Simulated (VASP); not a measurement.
# Te2Mo with AM05: from relaxation to properties

What structure and properties does AM05 give Te2Mo, and how near are they to the measured ones? The steps: full relaxation (AM05), second relaxation, density, ELF and potential (AM05), bands along the symmetry lines (AM05), total and projected DOS (AM05), zone-centre phonons (AM05), volume scan with AM05 and fit for AM05. The start is a cell from a database of measured crystal structures.

Method: AM05, no spin polarisation; plane waves and PAW (Te, Mo_sv), in VASP 6.6.1.

Experimental background.

For MoTe2, monoclinic 1T' (finely ground flux-grown powder, 300 K), “Possible topologically non-trivial superconducting order parameter in type-II Weyl semimetal Td-MoTe2” (2017, arxiv:1704.05185) gives, by X-ray pair distribution function refinement: lattice constant a (a of 1T' cell (P21/m)) 6.335 Å [from a PDF fit at 300 K, no uncertainty given]; lattice constant b (b of 1T' cell (P21/m)) 3.471 Å [from a PDF fit at 300 K, no uncertainty given]; lattice constant c (c of 1T' cell (P21/m), stacking direction) 13.853 Å [from a PDF fit at 300 K, no uncertainty given].

## 1. Starting point

Before any relaxation, the start is as follows. Symmetry: P2_1/m, No. 11, monoclinic system. Conventional cell: a = 6.330 Å, b = 3.469 Å, c = 13.860 Å, α = 90.00°, β = 93.92°, γ = 90.00°. Te has 3 Mo at 2.70 to 2.71 Å nearest. Te has 3 Mo at 2.79 to 2.82 Å nearest. Te has 3 Mo at 2.70 Å nearest. Te has 3 Mo at 2.79 to 2.81 Å nearest. Nearest to Mo lie 6 Te at 2.70 to 2.81 Å and 2 Mo at 2.90 Å. Mo has 6 Te at 2.70 to 2.82 Å and 2 Mo at 2.89 Å nearest. Farther neighbours and most contacts between anions are not listed.

Structure file:

```
Te Mo
1.0
     6.33000    0.00000    0.00000
     0.00000    3.46900    0.00000
    -0.94679    0.00000   13.82762
Te Mo
8 4
Direct
  0.55680 0.75000 0.35160
  0.44320 0.25000 0.64840
  0.58880 0.25000 0.10450
  0.41120 0.75000 0.89550
  0.09700 0.75000 0.14860
  0.90300 0.25000 0.85140
  0.05630 0.25000 0.39550
  0.94370 0.75000 0.60450
  0.31810 0.75000 0.50660
  0.68190 0.25000 0.49340
  0.18330 0.25000 0.00740
  0.81670 0.75000 0.99260
```

## 2. Full relaxation (AM05)

The start need not lie at this functional's minimum. ISIF = 3 frees volume, shape and positions, and EDIFFG sets the threshold on forces and stress at which the search stops. AM05 is built from the electron gas and the surface model, and does well on lattice constants.

Contents of INCAR:

```
SYSTEM = Te2Mo
PREC = Accurate
ENCUT = 400
EDIFF = 1E-06
NELM = 100
ISMEAR = 0
SIGMA = 0.05
LREAL = .FALSE.
ALGO = Normal
GGA = AM
NBANDS = 64
LASPH = .TRUE.
LORBIT = 11
LWAVE = .FALSE.
LCHARG = .FALSE.
KPAR = 8
IBRION = 2
NSW = 60
ISIF = 3
EDIFFG = -0.01
```

Contents of POSCAR:

```
Te2Mo
1.0
    6.3300000000      0.0000000000      0.0000000000
    0.0000000000      3.4690000000      0.0000000000
   -0.9467947088      0.0000000000     13.8276237937
Te Mo
8 4
Direct
    0.5568000000      0.7500000000      0.3516000000
    0.4432000000      0.2500000000      0.6484000000
    0.5888000000      0.2500000000      0.1045000000
    0.4112000000      0.7500000000      0.8955000000
    0.0970000000      0.7500000000      0.1486000000
    0.9030000000      0.2500000000      0.8514000000
    0.0563000000      0.2500000000      0.3955000000
    0.9437000000      0.7500000000      0.6045000000
    0.3181000000      0.7500000000      0.5066000000
    0.6819000000      0.2500000000      0.4934000000
    0.1833000000      0.2500000000      0.0074000000
    0.8167000000      0.7500000000      0.9926000000
```

Contents of KPOINTS:

```
Automatic mesh
0
Gamma
4 8 2
0 0 0
```

Potentials, in the order of the species: Te and Mo_sv (PBE family, release 64).

On the command line:

```console
> mpirun -np 8 vasp_std
```

Log:

```text
[banner, memory and clock lines left out]
running    8 mpi-ranks, on    1 nodes
 distrk:  each k-point on    1 cores,    8 groups
 distr:  one band on    1 cores,    1 groups

 POSCAR found type information on POSCAR TeMo
 POSCAR found :  2 types and      12 ions
|                                                                             |
|           W    W    AA    RRRRR   N    N  II  N    N   GGGG   !!!           |
|           W    W   A  A   R    R  NN   N  II  NN   N  G    G  !!!           |
|           W    W  A    A  R    R  N N  N  II  N N  N  G       !!!           |
|           W WW W  AAAAAA  RRRRR   N  N N  II  N  N N  G  GGG   !            |
|           WW  WW  A    A  R   R   N   NN  II  N   NN  G    G                |
|           W    W  A    A  R    R  N    N  II  N    N   GGGG   !!!           |
|                                                                             |
|     For optimal performance we recommend to set                             |
|       NCORE = 2 up to number-of-cores-per-socket                            |
|     NCORE specifies how many cores store one orbital (NPAR=cpu/NCORE).      |
|     This setting can greatly improve the performance of VASP for DFT.       |
|     The default, NCORE=1 might be grossly inefficient on modern             |
|     multi-core architectures or massively parallel machines. Do your        |
|     Unfortunately you need to use the default for GW and RPA                |
|     calculations (for HF NCORE is supported but not extensively tested      |
|     yet).                                                                   |
|                                                                             |

|                                                                             |
|               ----> ADVICE to this user running VASP <----                  |
|                                                                             |
|     You enforced a specific xc type in the INCAR file but a different       |
|     [... a line on the potential file left out ...]
|     I HOPE YOU KNOW WHAT YOU ARE DOING!                                     |
|                                                                             |

 LDA part: xc-table for (Slater+PW92), standard interpolation
 POSCAR, INCAR and KPOINTS ok, starting setup
 FFT: planning ... GRIDC
 FFT: planning ... GRID_SOFT
 FFT: planning ... GRID
 WAVECAR not read
 entering main loop
       N       E                     dE             d eps       ncg     rms          rms(c)
DAV:   1     0.723751207485E+03    0.72375E+03   -0.47360E+04  4664   0.118E+03
DAV:   2    -0.270378364369E+02   -0.75079E+03   -0.72753E+03  4856   0.307E+02
DAV:   3    -0.761573386173E+02   -0.49120E+02   -0.47848E+02  4584   0.672E+01
DAV:   4    -0.779735800110E+02   -0.18162E+01   -0.17993E+01  4912   0.119E+01
DAV:   5    -0.780291685703E+02   -0.55589E-01   -0.55538E-01  4800   0.220E+00    0.321E+01
DAV:   6    -0.760566201709E+02    0.19725E+01   -0.10529E+01  4472   0.129E+01    0.117E+01
DAV:   7    -0.760499039661E+02    0.67162E-02   -0.87529E+00  4544   0.977E+00    0.798E+00
DAV:   8    -0.751854220005E+02    0.86448E+00   -0.30423E+00  4448   0.621E+00    0.498E+00
DAV:   9    -0.752000732125E+02   -0.14651E-01   -0.51098E-01  4864   0.218E+00    0.269E+00
DAV:  10    -0.751995157755E+02    0.55744E-03   -0.14869E-01  4736   0.129E+00    0.193E+00
DAV:  11    -0.751845533803E+02    0.14962E-01   -0.14816E-01  4704   0.131E+00    0.112E+00
DAV:  12    -0.751831598634E+02    0.13935E-02   -0.17412E-02  4264   0.404E-01    0.827E-01
DAV:  13    -0.751827222022E+02    0.43766E-03   -0.19898E-03  4616   0.147E-01    0.587E-01
DAV:  14    -0.751822599844E+02    0.46222E-03   -0.87059E-04  4496   0.115E-01    0.369E-01
DAV:  15    -0.751821753452E+02    0.84639E-04   -0.29897E-04  4920   0.572E-02    0.203E-01
DAV:  16    -0.751821621623E+02    0.13183E-04   -0.39100E-05  4984   0.186E-02    0.140E-01
DAV:  17    -0.751821591997E+02    0.29626E-05   -0.39817E-06  3736   0.664E-03    0.108E-01
DAV:  18    -0.751821477586E+02    0.11441E-04   -0.27623E-05  4920   0.189E-02    0.403E-02
DAV:  19    -0.751821465984E+02    0.11602E-05   -0.26236E-06  3256   0.551E-03    0.156E-02
DAV:  20    -0.751821456626E+02    0.93575E-06   -0.20216E-06  2824   0.488E-03
   1 F= -.75182146E+02 E0= -.75179039E+02  d E =-.751821E+02
 curvature:   0.00 expect dE= 0.000E+00 dE for cont linesearch  0.000E+00
 trial: gam= 0.00000 g(F)=  0.357E-01 g(S)=  0.137E+00 ort = 0.000E+00 (trialstep = 0.100E+01)
 search vector abs. value=  0.173E+00
 bond charge predicted
       N       E                     dE             d eps       ncg     rms          rms(c)
DAV:   1    -0.768423768741E+02   -0.16602E+01   -0.42486E+01  3984   0.348E+01    0.146E+01
DAV:   2    -0.757806013999E+02    0.10618E+01   -0.10727E+01  4048   0.146E+01    0.517E+00
DAV:   3    -0.752631911983E+02    0.51741E+00   -0.37889E+00  4128   0.663E+00    0.507E+00
DAV:   4    -0.751629190118E+02    0.10027E+00   -0.37978E-01  3920   0.231E+00    0.150E+00
DAV:   5    -0.751367842893E+02    0.26135E-01   -0.20958E-01  4296   0.182E+00    0.118E+00
DAV:   6    -0.751342808689E+02    0.25034E-02   -0.47787E-02  5048   0.758E-01    0.980E-01
DAV:   7    -0.751301696338E+02    0.41112E-02   -0.20426E-02  4792   0.448E-01    0.284E-01
DAV:   8    -0.751301883601E+02   -0.18726E-04   -0.37069E-03  4232   0.212E-01    0.206E-01
DAV:   9    -0.751301538184E+02    0.34542E-04   -0.27665E-04  4744   0.632E-02    0.178E-01
DAV:  10    -0.751301508113E+02    0.30072E-05   -0.46233E-05  4520   0.240E-02    0.120E-01
DAV:  11    -0.751301350398E+02    0.15771E-04   -0.26961E-05  4344   0.191E-02    0.450E-02
DAV:  12    -0.751301332514E+02    0.17884E-05   -0.40782E-06  3768   0.623E-03    0.314E-02
DAV:  13    -0.751301326969E+02    0.55449E-06   -0.96926E-07  2384   0.376E-03
   2 F= -.75130133E+02 E0= -.75127314E+02  d E =0.520130E-01
[... from here on, the cycles between the ionic steps are left out ...]
   3 F= -.75216412E+02 E0= -.75213426E+02  d E =-.342665E-01
   4 F= -.75223135E+02 E0= -.75220325E+02  d E =-.672304E-02
   5 F= -.75227176E+02 E0= -.75224445E+02  d E =-.107638E-01
   6 F= -.75227309E+02 E0= -.75224603E+02  d E =-.108972E-01
   7 F= -.75230192E+02 E0= -.75227559E+02  d E =-.288264E-02
   8 F= -.75230399E+02 E0= -.75227806E+02  d E =-.308942E-02
   9 F= -.75232415E+02 E0= -.75229798E+02  d E =-.201604E-02
  10 F= -.75232801E+02 E0= -.75230151E+02  d E =-.240207E-02
  11 F= -.75234326E+02 E0= -.75231610E+02  d E =-.152520E-02
  12 F= -.75236023E+02 E0= -.75233074E+02  d E =-.322227E-02
  13 F= -.75237117E+02 E0= -.75234122E+02  d E =-.109343E-02
  14 F= -.75239704E+02 E0= -.75236734E+02  d E =-.368102E-02
  15 F= -.75241865E+02 E0= -.75239560E+02  d E =-.584227E-02
  16 F= -.75243389E+02 E0= -.75241293E+02  d E =-.152375E-02
  17 F= -.75245445E+02 E0= -.75243769E+02  d E =-.357981E-02
  18 F= -.75245454E+02 E0= -.75243801E+02  d E =-.358878E-02
  19 F= -.75246098E+02 E0= -.75244447E+02  d E =-.643838E-03
  20 F= -.75246868E+02 E0= -.75245201E+02  d E =-.141428E-02
  21 F= -.75246669E+02 E0= -.75244885E+02  d E =-.121467E-02
  22 F= -.75247070E+02 E0= -.75245366E+02  d E =-.161552E-02
  23 F= -.75247663E+02 E0= -.75245936E+02  d E =-.592967E-03
  24 F= -.75247943E+02 E0= -.75246177E+02  d E =-.873777E-03
  25 F= -.75248475E+02 E0= -.75246699E+02  d E =-.531130E-03
  26 F= -.75248846E+02 E0= -.75247054E+02  d E =-.902545E-03
  27 F= -.75249072E+02 E0= -.75247297E+02  d E =-.225824E-03
  28 F= -.75249173E+02 E0= -.75247423E+02  d E =-.326679E-03
  29 F= -.75249213E+02 E0= -.75247494E+02  d E =-.406012E-04
  30 F= -.75249222E+02 E0= -.75247494E+02  d E =-.496864E-04
  31 F= -.75249279E+02 E0= -.75247564E+02  d E =-.568921E-04
  32 F= -.75249340E+02 E0= -.75247666E+02  d E =-.117394E-03
 curvature:  -2.77 expect dE=-0.234E-03 dE for cont linesearch -0.810E-06
 trial: gam= 1.08221 g(F)=  0.640E-04 g(S)=  0.204E-04 ort =-0.679E-05 (trialstep = 0.738E+00)
 search vector abs. value=  0.255E-03
 bond charge predicted
       N       E                     dE             d eps       ncg     rms          rms(c)
DAV:   1    -0.752493824008E+02   -0.42862E-04   -0.14563E-02  3840   0.639E-01    0.667E-02
DAV:   2    -0.752494006009E+02   -0.18200E-04   -0.79774E-04  4048   0.126E-01    0.464E-02
DAV:   3    -0.752493851995E+02    0.15401E-04   -0.57345E-05  4584   0.308E-02    0.160E-02
DAV:   4    -0.752493813368E+02    0.38627E-05   -0.17635E-05  4608   0.163E-02    0.147E-02
DAV:   5    -0.752493814047E+02   -0.67910E-07   -0.11925E-05  4016   0.120E-02    0.115E-02
DAV:   6    -0.752493807714E+02    0.63333E-06   -0.43307E-06  2968   0.730E-03
  33 F= -.75249381E+02 E0= -.75247714E+02  d E =-.410477E-04
 trial-energy change:   -0.000041  1 .order   -0.000040   -0.000057   -0.000024
 step:   1.2802(harm=  1.2802)  dis= 0.00148  next Energy=   -75.249389 (dE=-0.493E-04)
 reached required accuracy - stopping structural energy minimisation
```

Run time: 14 min. Hardware: 8 MPI ranks of Intel Xeon 6975P-C (Granite Rapids), shared host; peak memory 4.4 GiB.

Lines that name or quote the potential files are left out of all logs, and their timing lines are given in words.

From OUTCAR (step 2):

```text
ion  position               nearest neighbor table
   1  0.557  0.750  0.352-  10 2.70  10 2.70   9 2.71   7 3.62   7 3.62
   2  0.443  0.250  0.648-   9 2.70   9 2.70  10 2.71   8 3.62   8 3.62
   3  0.589  0.250  0.105-  12 2.79  12 2.79  11 2.82   4 3.50   4 3.50   5 3.65   5 3.65   5 3.67
                             5 3.67
   4  0.411  0.750  0.895-  11 2.79  11 2.79  12 2.82   3 3.50   3 3.50   6 3.65   6 3.65   6 3.67
                             6 3.67
   5  0.097  0.750  0.149-  11 2.70  11 2.70  12 2.70   3 3.65   3 3.65   3 3.67   3 3.67
   6  0.903  0.250  0.851-  12 2.70  12 2.70  11 2.70   4 3.65   4 3.65   4 3.67   4 3.67
   7  0.056  0.250  0.395-   9 2.79   9 2.79  10 2.81   8 3.49   8 3.49   1 3.62   1 3.62
   8  0.944  0.750  0.605-  10 2.79  10 2.79   9 2.81   7 3.49   7 3.49   2 3.62   2 3.62
   9  0.318  0.750  0.507-   2 2.70   2 2.70   1 2.71   7 2.79   7 2.79   8 2.81  10 2.90  10 2.90

  LATTYP: Found a simple monoclinic cell.
 ALAT       =     6.3300000000
 B/A-ratio  =     0.5480252765
 C/A-ratio  =     2.1895734597
 COS(beta)  =    -0.0683113066

 Subroutine GETGRP returns: Found  4 space group operations
 (whereof  2 operations were pure point group operations)

The static configuration has the point symmetry S_2 .
 The point group associated with its full space group is C_2h.

 Found     30 irreducible k-points:

   k-points           NKPTS =     30   k-points in BZ     NKDIM =     30   number of bands    NBANDS=     64

   dimension x,y,z NGX =    42 NGY =   24 NGZ =   90
   dimension x,y,z NGXF=    84 NGYF=   48 NGZF=  180

   ENCUT  =  400.0 eV  29.40 Ry    5.42 a.u.  10.32  5.66 22.60*2*pi/ulx,y,z

   NELECT =     104.0000    total number of electrons

 k-points in reciprocal lattice and weights: Automatic mesh
   0.00000000  0.00000000  0.00000000       0.016
   0.25000000  0.00000000  0.00000000       0.031
   0.50000000  0.00000000  0.00000000       0.016
   0.00000000  0.12500000  0.00000000       0.031
   0.25000000  0.12500000  0.00000000       0.062
   0.50000000  0.12500000  0.00000000       0.031
   0.00000000  0.25000000  0.00000000       0.031
   0.25000000  0.25000000  0.00000000       0.062
   0.50000000  0.25000000  0.00000000       0.031
[...]
0.25000000  0.50000000  0.50000000       0.031
   0.50000000  0.50000000  0.50000000       0.016

 average (electrostatic) potential at core
       1 -86.4374       2 -86.4374       3 -86.3194       4 -86.3194       5 -86.4247
       6 -86.4247       7 -86.3322       8 -86.3322       9 -73.5194      10 -73.5194
      11 -73.5122      12 -73.5122

 E-fermi :   7.8061

 k-point     1 :       0.0000    0.0000    0.0000
  band No.  band energies     occupation
    ...
     46       7.1438      2.00000
     47       7.2918      2.00000
     48       7.3323      2.00000
     49       7.4035      2.00000
     50       7.6867      1.99926
     51       8.0729      0.00000
     52       8.2182      0.00000
     53       8.2887      0.00000
     54       8.4902      0.00000
     55       9.0016      0.00000
    ...

 k-point     2 :       0.2500    0.0000    0.0000
  band No.  band energies     occupation
    ...
     48       7.1884      2.00000
     49       7.2984      2.00000
     50       7.5763      2.00000
     51       7.6472      1.99999
     52       7.7104      1.99318
     53       8.0134      0.00000
     54       8.1286      0.00000
     55       9.0780      0.00000
     56       9.1143      0.00000
     57       9.1825      0.00000
    ...

 k-point     3 :       0.5000    0.0000    0.0000
  band No.  band energies     occupation
    ...
     50       7.1210      2.00000
     51       7.1931      2.00000
     52       7.2173      2.00000
     53       7.7532      1.86498
     54       7.7792      1.55246
     55       9.1104      0.00000
     56       9.1164      0.00000
     57       9.3097      0.00000
     58       9.3855      0.00000
     59       9.7341      0.00000
    ...

  Total       -0.0301813     -0.0334771      0.0406425      0.0000000      0.0000000     -0.0007512
  in kB       -0.1558775     -0.1728996      0.2099068      0.0000000      0.0000000     -0.0038799
  external PRESSURE =      -0.0396234 kB  Pullay stress =       0.0000000 kB

  energy-cutoff  :      400.00
  volume of cell :      310.22
      direct lattice vectors                 reciprocal lattice vectors
     6.316548933  0.000000000  0.038754495     0.158256557  0.000000000  0.009410876
     0.000000000  3.396264234  0.000000000     0.000000000  0.294441166  0.000000000
    -0.859593370  0.000000000 14.455220670    -0.000424286  0.000000000  0.069153928

 POSITION                                       TOTAL-FORCE (eV/Angst)
 -----------------------------------------------------------------------------------
      3.23793      2.54720      5.19993         0.002081      0.000000      0.003695
      2.21902      0.84907      9.29405        -0.002081      0.000000     -0.003695
      3.58148      0.84907      1.47466         0.001869      0.000000      0.000661
      1.87548      2.54720     13.01931        -0.001869      0.000000     -0.000661
      0.47720      2.54720      2.05511        -0.008388      0.000000      0.001300
      4.97976      0.84907     12.43887         0.008388      0.000000     -0.001300
      0.00678      0.84907      5.77698         0.006249      0.000000     -0.004473
      5.45018      2.54720      8.71700        -0.006249     -0.000000      0.004473
      1.57831      2.54720      7.32501         0.003671     -0.000000     -0.004199
      3.87864      0.84907      7.16896        -0.003671      0.000000      0.004199
      1.14775      0.84907      0.09610         0.006384      0.000000     -0.003871
      4.30921      2.54720     14.39787        -0.006384      0.000000      0.003871
 -----------------------------------------------------------------------------------
    total drift:                               -0.000000     -0.000000      0.000000

  FREE ENERGIE OF THE ION-ELECTRON SYSTEM (eV)
  ---------------------------------------------------
  free  energy   TOTEN  =       -75.2493807714 eV

  energy  without entropy=      -75.2460475019  energy(sigma->0) =      -75.24771414

 reached required accuracy - stopping structural energy minimisation

 total charge
# of ion       s       p       d       tot
------------------------------------------
    1        1.390   1.968   0.064   3.422
    2        1.390   1.968   0.064   3.422
    3        1.383   1.939   0.058   3.381
    4        1.383   1.939   0.058   3.381
    5        1.390   1.967   0.064   3.422
    6        1.390   1.967   0.064   3.422
    7        1.384   1.938   0.059   3.381
    8        1.384   1.938   0.059   3.381
    9        2.281   6.170   4.001  12.451
   10        2.281   6.170   4.001  12.451
   11        2.281   6.170   4.000  12.451
   12        2.281   6.170   4.000  12.451
--------------------------------------------------
tot         20.219  40.303  16.494  77.016

[... 3 further parts left out ...]
```

This run has no spin polarisation, although Mo can carry a moment. The k-mesh is coarse for a metal. The bonds form layers, held to each other by dispersion, which AM05 lacks, so the spacing between them is unreliable. The PAW data sets were made with PBE, which is usual practice but a small mismatch for other functionals. The run keeps the 4 symmetry operations of its start, so it cannot find a distortion of lower symmetry.

(Continued in part 2 of 8.)

[Lines on the potential files, build, host, timing and source positions are cut from VASP's logs without a mark.]

[Logs are printed without paths, hosts, clocks, repeated set-up lines and the standing remarks that a program may print on its own settings, such as how far it seeks lower states.]

[Hosts, paths, dates, database ids (printed as entryN), source tags and the programs' standing remarks are cut or masked in the printed files.]

[A measured line is paired with the nearest computed mode of its activity, which favours agreement.]

[In band tables of VASP the shares of atoms and orbitals are scaled to a sum of 1 inside the atoms' spheres.]
